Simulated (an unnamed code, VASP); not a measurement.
# GaN in two plane-wave programs, part 2 of 2

Wanted: the spread between two codes on one cell, functional and k mesh. The cell is taken from a series of runs on this material, whose earlier steps may have relaxed, scaled, displaced or heated it; both programs get it as it stands.

VASP 6.6.1 and the unnamed code.

So far. Step 2 (VASP: single point, HSE06, spin-orbit coupling): The run ends at a pressure of 0.95 GPa, with forces up to 0.017 eV/Å.

## (3) the unnamed code: single point, HSE06, spin-orbit coupling

Level of this step: the unnamed code beside VASP: Kohn-Sham DFT, plane waves, HSE06, spin-orbit coupling (unnamed code).

The unnamed code runs on its fully relativistic PAW (standard-fr) files.

The same cell, functional, mesh and smearing now go to the unnamed code, which takes its cutoff from its data sets.

The input, input.yaml:

```yaml
crystal:
  lattice:
    - [3.1800001247, 0.0, 0.0]
    - [-1.5900000623, 2.753960892, 0.0]
    - [0.0, 0.0, 5.166]
  atoms:
    - { symbol: Ga, position: [0.3333333333, 0.6666666667, -0.0010504617] }
    - { symbol: Ga, position: [0.6666666667, 0.3333333333, 0.4989495383] }
    - { symbol: "N", position: [0.3333333333, 0.6666666667, 0.3760504617] }
    - { symbol: "N", position: [0.6666666667, 0.3333333333, 0.8760504617] }
kpoints:
  mp_grid: { grid: [6, 6, 4] }
hamiltonian:
  xc: hse06
  pseudopotentials: { kind: paw_fr }
scf:
  occupations: { method: gaussian, width: 0.01 }
  n_extra_bands: 6
output:
  eigenvalues: true
  eigenstates:
    kpoints:
      - [0.0, 0.0, 0.0]
      - [0.0, 0.0, 0.0]
      - [0.0, 0.0, 0.024665833]
      - [-3.026e-06, 0.013150707, 0.0]
      - [0.0, 0.0, -0.024665833]
      - [3.026e-06, -0.013150707, 0.0]
magnetization:
  noncollinear: true
  spin_orbit: true
```

Command:

```
$ dft run input.yaml --threads 4 --pin off --max-ram 14336MiB --backend cpu --events-out ev --progress --plain --runs-dir out
```

Numbers of over 12 decimals in the logs are rounded to 6 here.

Output:

```text
scf.n_extra_bands = 6 over 36 filled bands (N_el = 36.0): the run solves 42 bands
Engine: dft, aarch64-unknown-linux-gnu
Pseudopotentials: kind: paw_fr
Pseudopotential: Ga, paw_fr, valence charge 13, recommended cutoff 420 eV (normal), Ga.paw#standard-fr
Pseudopotential: N, paw_fr, valence charge 5, recommended cutoff 420 eV (normal), N.paw#standard-fr
Functional definition: HSE06
  parameter a = 0.25
  parameter omega = 0.11/bohr
  exchange = pbe_x - a*pbe_x_sr(omega) + a*exact_x_sr(omega)
  correlation = pbe_c
non-collinear run that drives no moment, with spin-orbit: no starting moment large enough to seed its density (crystal.atoms[].spin), no starting occupations that ask for one, no magnetisation constraint and no magnetic field, so the semilocal B_xc is pinned to zero
Crystal: 4 atoms, lattice volume = 45.242 Å³
Basis set: ecut = 420 eV, 881 PW (Γ)
Bands: 42, of which v1, the nominal top of the filled ones, is band 36 counted from 1 (35 counted from 0)
Symmetry: 12 space group operations + 12 with time reversal
Magnetic group: BNS 186.204 (UNI 1434), of the structure as read, at distance tolerance 3.6e-5 Å
k-points: 21 of 144 (time reversal used)
Projection manifold: j_resolved (fully-relativistic pseudo-atomic orbitals)
Non-local potential: Ga, projectors of the file, l = 0: 2, l = 1: 4, l = 2: 6, l = 3: 2
Non-local potential: N, projectors of the file, l = 0: 2, l = 1: 4, l = 2: 2
PAW form: soft (Blöchl's): semilocal exchange-correlation on the pseudo side does not see the compensation charge
PAW frozen core: Ga, regenerated for the run's functional, and the local potential with it (the file was generated under x = pbe(κ = 0.804, μ = 0.219515), c = pbe(β = 0.066725))
PAW frozen core: N, regenerated for the run's functional, and the local potential with it (the file was generated under x = pbe(κ = 0.804, μ = 0.219515), c = pbe(β = 0.066725))
PAW one-centre angular grid: Ga, 590 points (default); XC on 96 Gauss nodes
PAW one-centre angular grid: N, 110 points (default); XC on 64 Gauss nodes
Initial density: superposition of atomic densities (chi_scale 0.1, normalization cell, long waves kept (reshape's long-wave potential 0.00 eV rms))
Initial wavefunctions: pseudopotential atomic-orbital guess
Functional: x = pbe(κ = 0.804, μ = 0.219515), c = pbe(β = 0.066725), warm-up for x = pbe(κ = 0.804, μ = 0.219515) + 0.25 (exact − pbe) at short range (hse, ω = 0.207870 Å⁻¹), c = pbe(β = 0.066725); HSE06 as pw.x's `hse` composes it (authors' and Libxc's form: `xc: wpbeh`)
SCF iter   1: F=—  HF=-8337.109804 eV  |F-HF|=—  |Δ(HF+E_count)|=         —  Δρ=1.08e-1  dr2=5.05e0  dr2_m=0.00e0 (ungated)  ethr=1.00e-1  |M|=0.00e0 ∫|m|=0.00e0 μB  |m|>n=0.0e0 m-floor=0.0e0 τ_xc=0.0e0  β_m=0.30  ⟨swp⟩=4.0  Hψ=3260  notcnv=0
preconditioner: auto → none  [insulator: Δε(μ)=2.790 eV  Ē_g=16.430 eV  σ=0.010 eV  W_gap=1.00  n_scr=22 (ndim 8)  ℏωp=33.1 eV  f_vac=0.000  D(μ)=0.00/eV (n_scr^D=0)]
SCF iter   2: F=—  HF=-8336.032959 eV  |F-HF|=—  |Δ(HF+E_count)|=    1.08e0  Δρ=4.74e-2  dr2=5.27e-1  dr2_m=0.00e0 (ungated)  ethr=1.40e-2  |M|=0.00e0 ∫|m|=0.00e0 μB  |m|>n=0.0e0 m-floor=0.0e0 τ_xc=0.0e0  β_m=0.35  ⟨swp⟩=3.8  Hψ=2209  notcnv=0  defer=4
SCF iter   3: F=—  HF=-8335.965986 eV  |F-HF|=—  |Δ(HF+E_count)|=   6.70e-2  Δρ=2.53e-2  dr2=1.23e-1  dr2_m=0.00e0 (ungated)  ethr=1.46e-3  |M|=0.00e0 ∫|m|=0.00e0 μB  |m|>n=0.0e0 m-floor=0.0e0 τ_xc=0.0e0  β_m=0.54  ⟨swp⟩=3.4  Hψ=1904  notcnv=0  defer=4
iter 4 solved again at ethr=8.26e-6 eV; its pass at ethr=3.42e-4 eV (dr2=2.98e-3 eV) is discarded
SCF iter   4: F=—  HF=-8335.964124 eV  |F-HF|=—  |Δ(HF+E_count)|=   1.86e-3  Δρ=3.73e-3  dr2=3.28e-3  dr2_m=0.00e0 (ungated)  ethr=8.26e-6  |M|=0.00e0 ∫|m|=0.00e0 μB  |m|>n=0.0e0 m-floor=0.0e0 τ_xc=0.0e0  β_m=0.49  ⟨swp⟩=5.6  Hψ=5164  notcnv=0  defer=13
SCF iter   5: F=-8335.963109 eV  HF=-8335.962978 eV  |F-HF|=1.32e-4  |Δ(HF+E_count)|=   1.15e-3  Δρ=1.34e-3  dr2=3.44e-4  dr2_m=0.00e0 (ungated)  ethr=8.26e-6  |M|=0.00e0 ∫|m|=0.00e0 μB  |m|>n=0.0e0 m-floor=0.0e0 τ_xc=0.0e0  ⟨swp⟩=4.1  Hψ=2872  notcnv=0  defer=3
SCF 1 stopped early in 5 iterations: F = -8335.963109 eV  dr2 = 3.44e-4
  greatest PAW one-centre occupation: 0.995 electrons in one spin orbital (limit 2), on the Ga atom at site 1 (counted from 0), in its partial waves of l = 2
Projection manifold: j_resolved (fully-relativistic pseudo-atomic orbitals)
Initial density: handed on by an earlier stage of this run
Initial wavefunctions: those handed on with the density
Functional: x = pbe(κ = 0.804, μ = 0.219515) + 0.25 (exact − pbe) at short range (hse, ω = 0.207870 Å⁻¹), c = pbe(β = 0.066725); HSE06 as pw.x's `hse` composes it (authors' and Libxc's form: `xc: wpbeh`)
Exchange kernel: α = 0.2500, screened, ω = 0.2079 Å⁻¹, Wigner–Seitz truncation, v(0) = 1044.1015 eV·Å³, q-mesh 6×6×4, nearest image of the exchange supercell L = 19.08 Å, pair-density grid 18×18×30, without the augmentation charges, whose exchange is taken in its separable form by FFT convolution over the k-point mesh (sized by the pseudopotential files, 20×20×36 at the most), smooth part of the exact exchange by density-matrix convolution
Frozen-core exchange: fock
SCF iter   1: F=—  HF=-8335.618832 eV  |F-HF|=—  |Δ(HF+E_count)|=         —  Δρ=1.70e-2  dr2=5.11e-2  dr2_m=0.00e0 (ungated)  ethr=9.56e-6  |M|=0.00e0 ∫|m|=0.00e0 μB  |m|>n=0.0e0 m-floor=0.0e0 τ_xc=0.0e0  β_m=0.30  ⟨swp⟩=6.4  Hψ=4068  notcnv=0
preconditioner: auto → none  [insulator: Δε(μ)=3.187 eV  Ē_g=19.193 eV  σ=0.010 eV  W_gap=1.00  n_scr=22 (ndim 8)  ℏωp=33.1 eV  f_vac=0.008  D(μ)=0.00/eV (n_scr^D=0)]
SCF iter   2: F=—  HF=-8335.590325 eV  |F-HF|=—  |Δ(HF+E_count)|=   2.85e-2  Δρ=3.33e-3  dr2=4.56e-3  dr2_m=0.00e0 (ungated)  ethr=9.56e-6  |M|=0.00e0 ∫|m|=0.00e0 μB  |m|>n=0.0e0 m-floor=0.0e0 τ_xc=0.0e0  β_m=0.49  ⟨swp⟩=4.3  Hψ=3401  notcnv=0
SCF iter   3: F=—  HF=-8335.607562 eV  |F-HF|=—  |Δ(HF+E_count)|=   1.72e-2  Δρ=3.03e-3  dr2=1.83e-3  dr2_m=0.00e0 (ungated)  ethr=7.83e-6  |M|=0.00e0 ∫|m|=0.00e0 μB  |m|>n=0.0e0 m-floor=0.0e0 τ_xc=0.0e0  β_m=0.49  ⟨swp⟩=4.7  Hψ=2904  notcnv=0
SCF iter   4: F=—  HF=-8335.607299 eV  |F-HF|=—  |Δ(HF+E_count)|=   2.63e-4  Δρ=8.17e-4  dr2=2.21e-4  dr2_m=0.00e0 (ungated)  ethr=4.89e-6  |M|=0.00e0 ∫|m|=0.00e0 μB  |m|>n=0.0e0 m-floor=0.0e0 τ_xc=0.0e0  β_m=0.75  ⟨swp⟩=3.0  Hψ=2099  notcnv=0
SCF iter   5: F=—  HF=-8335.607323 eV  |F-HF|=—  |Δ(HF+E_count)|=   2.40e-5  Δρ=6.96e-5  dr2=4.43e-5  dr2_m=0.00e0 (ungated)  ethr=4.14e-7  |M|=0.00e0 ∫|m|=0.00e0 μB  |m|>n=0.0e0 m-floor=0.0e0 τ_xc=0.0e0  β_m=0.84  ⟨swp⟩=3.5  Hψ=2013  notcnv=0
SCF iter   6: F=—  HF=-8335.607634 eV  |F-HF|=—  |Δ(HF+E_count)|=   3.11e-4  Δρ=3.18e-4  dr2=3.97e-5  dr2_m=0.00e0 (ungated)  ethr=4.06e-9  |M|=0.00e0 ∫|m|=0.00e0 μB  |m|>n=0.0e0 m-floor=0.0e0 τ_xc=0.0e0  β_m=0.84  ⟨swp⟩=5.0  Hψ=3621  notcnv=0
SCF iter   7: F=-8335.607622 eV  HF=-8335.607622 eV  |F-HF|=1.87e-7  |Δ(HF+E_count)|=   1.22e-5  Δρ=2.75e-5  dr2=1.52e-6  dr2_m=0.00e0 (ungated)  ethr=4.06e-9  |M|=0.00e0 ∫|m|=0.00e0 μB  |m|>n=0.0e0 m-floor=0.0e0 τ_xc=0.0e0  ⟨swp⟩=4.0  Hψ=2711  notcnv=0
SCF 2 stopped early in 7 iterations: F = -8335.607622 eV  dr2 = 1.52e-6
hybrid outer 1: dexx = +1.903e-2 eV, tail = 6.15e-5 eV
Projection manifold: j_resolved (fully-relativistic pseudo-atomic orbitals)
Exchange kernel: α = 0.2500, screened, ω = 0.2079 Å⁻¹, Wigner–Seitz truncation, v(0) = 1044.1015 eV·Å³, q-mesh 6×6×4, nearest image of the exchange supercell L = 19.08 Å, pair-density grid 18×18×30, without the augmentation charges, whose exchange is taken in its separable form by FFT convolution over the k-point mesh (sized by the pseudopotential files, 20×20×36 at the most), smooth part of the exact exchange by density-matrix convolution
Frozen-core exchange: fock
SCF iter   1: F=—  HF=-8335.606942 eV  |F-HF|=—  |Δ(HF+E_count)|=         —  Δρ=3.18e-5  dr2=4.46e-7  dr2_m=0.00e0 (ungated)  ethr=8.54e-7  |M|=0.00e0 ∫|m|=0.00e0 μB  |m|>n=0.0e0 m-floor=0.0e0 τ_xc=0.0e0  β_m=0.30  ⟨swp⟩=5.2  Hψ=2089  notcnv=0
preconditioner: auto → none  [insulator: Δε(μ)=3.241 eV  Ē_g=19.027 eV  σ=0.010 eV  W_gap=1.00  n_scr=22 (ndim 8)  ℏωp=33.1 eV  f_vac=0.011  D(μ)=0.00/eV (n_scr^D=0)]
SCF iter   2: F=—  HF=-8335.606945 eV  |F-HF|=—  |Δ(HF+E_count)|=   2.97e-6  Δρ=3.54e-5  dr2=5.50e-7  dr2_m=0.00e0 (ungated)  ethr=8.13e-10  |M|=0.00e0 ∫|m|=0.00e0 μB  |m|>n=0.0e0 m-floor=0.0e0 τ_xc=0.0e0  β_m=0.30  ⟨swp⟩=4.9  Hψ=3516  notcnv=0
iter 3 solved again at ethr=4.45e-11 eV; its pass at ethr=8.13e-10 eV (dr2=1.60e-8 eV) is discarded
SCF iter   3: F=-8335.606945 eV  HF=-8335.606945 eV  |F-HF|=2.08e-8  |Δ(HF+E_count)|=   1.53e-7  Δρ=1.13e-5  dr2=2.93e-8  dr2_m=0.00e0 (ungated)  ethr=4.45e-11  |M|=0.00e0 ∫|m|=0.00e0 μB  |m|>n=0.0e0 m-floor=0.0e0 τ_xc=0.0e0  ⟨swp⟩=2.3  Hψ=3750  notcnv=0  defer=2
SCF 3 converged in 3 iterations: F = -8335.606945 eV  dr2 = 2.93e-8
  greatest PAW one-centre occupation: 0.995 electrons in one spin orbital (limit 2), on the Ga atom at site 0 (counted from 0), in its partial waves of l = 2
hybrid outer 2: dexx = +9.948e-7 eV, tail = 8.83e-8 eV, Δε = 2.82e-3 eV (about 1.23e-4 eV left of the loop's levels)
NSCF: frozen V_eff on 6 k-points
hybrid SCF converged: 2 outer / 10 inner (+5 warm-up), last move |dexx| = 9.95e-7 eV, tail = 8.83e-8 eV
Magnetization: |M| = 0.0000 μB,  M = (+0.0000, +0.0000, +0.0000) μB
Absolute magnetization: 0.0000 μB (∫|m|)
  site 0: m = (+0.0000, +0.0000, +0.0000) μB, |m| = 0.0000 μB  (R = 0.80 Å)
  site 1: m = (+0.0000, +0.0000, +0.0000) μB, |m| = 0.0000 μB  (R = 0.80 Å)
  site 2: m = (+0.0000, +0.0000, +0.0000) μB, |m| = 0.0000 μB  (R = 0.80 Å)
  site 3: m = (+0.0000, +0.0000, +0.0000) μB, |m| = 0.0000 μB  (R = 0.80 Å)
Free energy (F): -8335.606945 eV
Frozen-core exchange: fock
Harris-Foulkes:  -8335.606945 eV  (|F-HF|=2.08e-8)
Internal energy: -8335.606945 eV  (E = F + TS)
E sigma→0 (E₀):  -8335.606945 eV
Fermi energy:    10.633403 eV
--- Per-component energies (eV) ---
  E_band       = -87.507874
  E_kinetic    = 494.393227
  E_local      = -3895.816124  (includes V_loc(G=0)·N_el)
  E_nonlocal   = 950.008545
  E_hartree    = 1801.680802
  E_xc         = -207.385617
  E_vxc        = -214.620943  (∫ρ·V_xc dr)
  E_exx        = -124.086828  (= α·E_x^exact, valence–valence)
  E_paw        = -4170.798129  (= ΣΔE_a)
  E_vpaw       = -776.659261  (= ΣTr[D̂ρ^β])
  E_aug_tail   = 0.000040  (compensation charges beyond the density's cutoff)
  E_ewald      = -3183.783337
  E_core_change = 0.180477  (= ΣΔE_core)
  E_smearing   = -0.000000  (= −TS)
  E_closure    = -0.000000  (closes the sum)
  Σ components = -8335.606945   (vs F -8335.606945, Δ=0.00e0)
--- Band table (eV; the first three rows and the last of 21) ---
  k-point 0: bands = [... 32 lower, 9.0066, 9.0066, 9.0126, 9.0126, 12.2543, 12.2543, 14.7368, 14.7368, ... 2 higher]
  k-point 1: bands = [... 32 lower, 8.8241, 8.8241, 8.8404, 8.8404, 13.4521, 13.4521, 14.8544, 14.8544, ... 2 higher]
  k-point 2: bands = [... 32 lower, 8.4352, 8.4352, 8.4352, 8.4352, 14.7249, 14.7249, 14.7249, 14.7249, ... 2 higher]
  k-point 20: bands = [... 32 lower, 7.4253, 7.4253, 7.4337, 7.4337, 16.9547, 16.9547, 16.9783, 16.9783, ... 2 higher]
```

Elapsed: 4.9 min, on 4 threads of Arm Neoverse N1, shared host; peak memory 2.4 GiB.

Reading the cycles: dr2 is the Hartree energy of the density residual (eV), the measure of convergence; HF is the Harris–Foulkes estimate of the energy, which meets the free energy F at convergence.

## (4) Side by side

Known differences besides the potentials themselves: spin-orbit coupling enters by fully relativistic files in the unnamed code and inside the spheres in VASP; exact exchange at q = 0 is treated differently, which shows on coarse meshes; VASP keeps PBE cores, the unnamed code makes them for the functional; the cutoff is 420 eV in the unnamed code and 520 eV in VASP; VASP takes a coarser grid for exact exchange (PRECFOCK = Fast). Total energies have different zeros and are not compared.

Both answers:

```csv
quantity,unnamed code,VASP,difference
gap on the k mesh (eV),3.242,3.258,-0.017
```

A gap on the mesh is an upper bound, since the band edges may lie between its points.

## (5) Results

* difference in gap on the k mesh (single point, HSE06, spin-orbit coupling): -0.017 eV

In words: The difference in gap on the k mesh is -0.017 eV (single point, HSE06, spin-orbit coupling), within the 0.08 eV picked in this series as the mark of a large difference. How closely two codes agree says nothing of how well the functional describes the real material.

[Lines on the potential files, build, host, timing and source positions are cut from VASP's logs without a mark.]

[Logs are printed without paths, hosts, clocks, repeated set-up lines and the standing remarks that a program may print on its own settings, such as how far it seeks lower states.]

[Hosts, paths, dates, database ids (printed as entryN), source tags and the programs' standing remarks are cut or masked in the printed files.]

[VASP runs that did not converge can be left out without a line of their own.]
